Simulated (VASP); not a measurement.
# Al3Ag (Pm-3m) in VASP: notebook, part 2 of 2

VASP 6.6.1. The steps go on from the part before.

### 3 Single point, PBEsol+D4

File INCAR:

```
SYSTEM = Al3Ag
PREC = Accurate
ENCUT = 520
EDIFF = 1E-6
ISMEAR = 0
SIGMA = 0.1
LREAL = .FALSE.
LASPH = .TRUE.
NELM = 60
ALGO = Normal
ISIF = 2
LWAVE = .FALSE.
LCHARG = .FALSE.
GGA = PS
IVDW = 13
NBANDS = 18
```

File KPOINTS:

```
regular mesh
0
G
  6 6 6
  0 0 0
```

File POSCAR:

```
Al3Ag
1.0
    4.0815130000      0.0000000000      0.0000000000
    0.0000000000      4.0815130000      0.0000000000
    0.0000000000      0.0000000000      4.0815130000
Al Ag
3 1
Direct
    0.0000000000      0.5000000000      0.5000000000
    0.5000000000      0.0000000000      0.5000000000
    0.5000000000      0.5000000000      0.0000000000
    0.0000000000      0.0000000000      0.0000000000
```

Potentials or basis: VASP PAW PBE potentials, release 64 (Al, Ag).

The run is started by

```sh
$ cat potpaw_PBE.64/Al/POTCAR potpaw_PBE.64/Ag/POTCAR > POTCAR
$ mpirun -np 1 vasp_std > vasp.out
```

OUTCAR:

```text
SYSTEM = Al3Ag
   PREC = Accurate
   ENCUT = 520
   EDIFF = 1E-6
   ISMEAR = 0
   LREAL = .FALSE.
   LASPH = .TRUE.
   NELM = 60
   ISIF = 2
   GGA = PS
   IVDW = 13

 ion  position               nearest neighbor table
   1  0.000  0.500  0.500-   2 2.89   3 2.89   4 2.89   3 2.89   4 2.89   2 2.89   4 2.89   4 2.89
                             2 2.89   3 2.89   3 2.89   2 2.89
   2  0.500  0.000  0.500-   1 2.89   3 2.89   4 2.89   3 2.89   4 2.89   1 2.89   3 2.89   3 2.89
                             1 2.89   4 2.89   4 2.89   1 2.89
   3  0.500  0.500  0.000-   1 2.89   2 2.89   4 2.89   1 2.89   2 2.89   2 2.89   4 2.89   2 2.89
                             1 2.89   4 2.89   1 2.89   4 2.89
   4  0.000  0.000  0.000-   1 2.89   2 2.89   3 2.89   1 2.89   2 2.89   1 2.89   3 2.89   1 2.89
                             2 2.89   3 2.89   2 2.89   3 2.89

  LATTYP: Found a simple cubic cell.
 ALAT       =     4.0815130000

  Lattice vectors:

 A1 = (   4.0815130000,   0.0000000000,   0.0000000000)
 A2 = (   0.0000000000,   4.0815130000,   0.0000000000)
 A3 = (   0.0000000000,   0.0000000000,   4.0815130000)

Analysis of symmetry for initial positions (statically):
=====================================================================
 Subroutine PRICEL returns:
 Original cell was already a primitive cell.
[... 174 lines left out ...]
 Fermi energy:         8.2473809007

 k-point     1 :       0.0000    0.0000    0.0000
  band No.  band energies     occupation
      1      -2.4548      2.00000
      2       2.0096      2.00000
      3       2.0096      2.00000
      4       2.7083      2.00000
      5       2.7083      2.00000
      6       2.7083      2.00000
[... 397 lines left out ...]
      5       2.9868      2.00000
      6       3.5403      2.00000
[... 10 lines left out ...]
     17      19.0759      0.00000
     18      19.1237      0.00000

------------------------ aborting loop because EDIFF is reached ----------------------------------------

  DFT-D4 for vdW energy calculation

  Edisp (eV):   -0.90465

  FORCE on cell =-STRESS in cart. coord.  units (eV):
  Direction    XX          YY          ZZ          XY          YZ          ZX
  --------------------------------------------------------------------------------------
  -------------------------------------------------------------------------------------
  Total      -2.19811    -2.19811    -2.19811    -0.00000     0.00000    -0.00000
  in kB     -51.79594   -51.79594   -51.79594    -0.00000     0.00000    -0.00000
  external pressure =      -51.80 kB  Pullay stress =        0.00 kB

 VOLUME and BASIS-vectors are now :
 -----------------------------------------------------------------------------
  energy-cutoff  :      520.00
  volume of cell :       67.99
      direct lattice vectors                 reciprocal lattice vectors
     4.081513000  0.000000000  0.000000000     0.245007182  0.000000000  0.000000000
     0.000000000  4.081513000  0.000000000     0.000000000  0.245007182  0.000000000
     0.000000000  0.000000000  4.081513000     0.000000000  0.000000000  0.245007182

 POSITION                                       TOTAL-FORCE (eV/Angst)
 -----------------------------------------------------------------------------------
      0.00000      2.04076      2.04076         0.000000      0.000000      0.000000
      2.04076      0.00000      2.04076         0.000000      0.000000      0.000000
      2.04076      2.04076      0.00000         0.000000      0.000000      0.000000
      0.00000      0.00000      0.00000         0.000000      0.000000      0.000000
 -----------------------------------------------------------------------------------
    total drift:                                0.000000     -0.000000      0.000000

  FREE ENERGIE OF THE ION-ELECTRON SYSTEM (eV)
  ---------------------------------------------------
  free  energy   TOTEN  =       -16.3305729269 eV

  energy  without entropy=      -16.3215309484  energy(sigma->0) =      -16.32605194
```

stdout:

```text
POSCAR found type information on POSCAR AlAg
 POSCAR found :  2 types and       4 ions
 scaLAPACK will be used
 -----------------------------------------------------------------------------
|                                                                             |
|                                                                             |
|     You enforced a specific xc type in the INCAR file but a different       |
|     I HOPE YOU KNOW WHAT YOU ARE DOING!                                     |
|                                                                             |
 -----------------------------------------------------------------------------

 LDA part: xc-table for (Slater+PW92), standard interpolation
 POSCAR, INCAR and KPOINTS ok, starting setup
 FFT: planning ... GRIDC
 FFT: planning ... GRID_SOFT
 FFT: planning ... GRID
 WAVECAR not read
 entering main loop
```

It took 27 s on 1 thread of Intel Xeon 8259CL, shared host; peak memory 0.18 GiB.

What came out:

```yaml
Free_energy: -16.3306 eV
Pressure: -5.2 GPa
Band_gap_on_the_k_mesh: zero (band 10 reaches 10.37 eV, above the bottom of band 11 at 5.87 eV)
Dispersion_energy_per_atom: -0.226 eV
```

Levels at points of the mesh, in eV from the Fermi level:
```
           k point  band 6  band 7  band 8  band 9  band 10  band 11  band 12  band 13  band 14  band 15
(0.00, 0.00, 0.00)   -5.54   -2.42   -2.42   -2.42    -0.32     0.22     0.22     5.17     5.17     5.17
(0.50, 0.00, 0.00)   -5.50   -5.15    0.15    0.15     0.29     0.29     0.68     0.72     2.55     2.91
(0.50, 0.50, 0.00)   -5.79   -5.27   -4.40   -4.17     1.00     2.90     2.90     2.99     2.99     3.15
(0.50, 0.50, 0.50)   -4.71   -3.82   -3.82   -3.82    -2.37    -2.37    -2.37    -2.10    10.75    10.75
```

Caveat: the PAW data sets were made with another functional, which shifts forces and pressure a little; pairwise dispersion overbinds metals, which lowers pressure and volume.
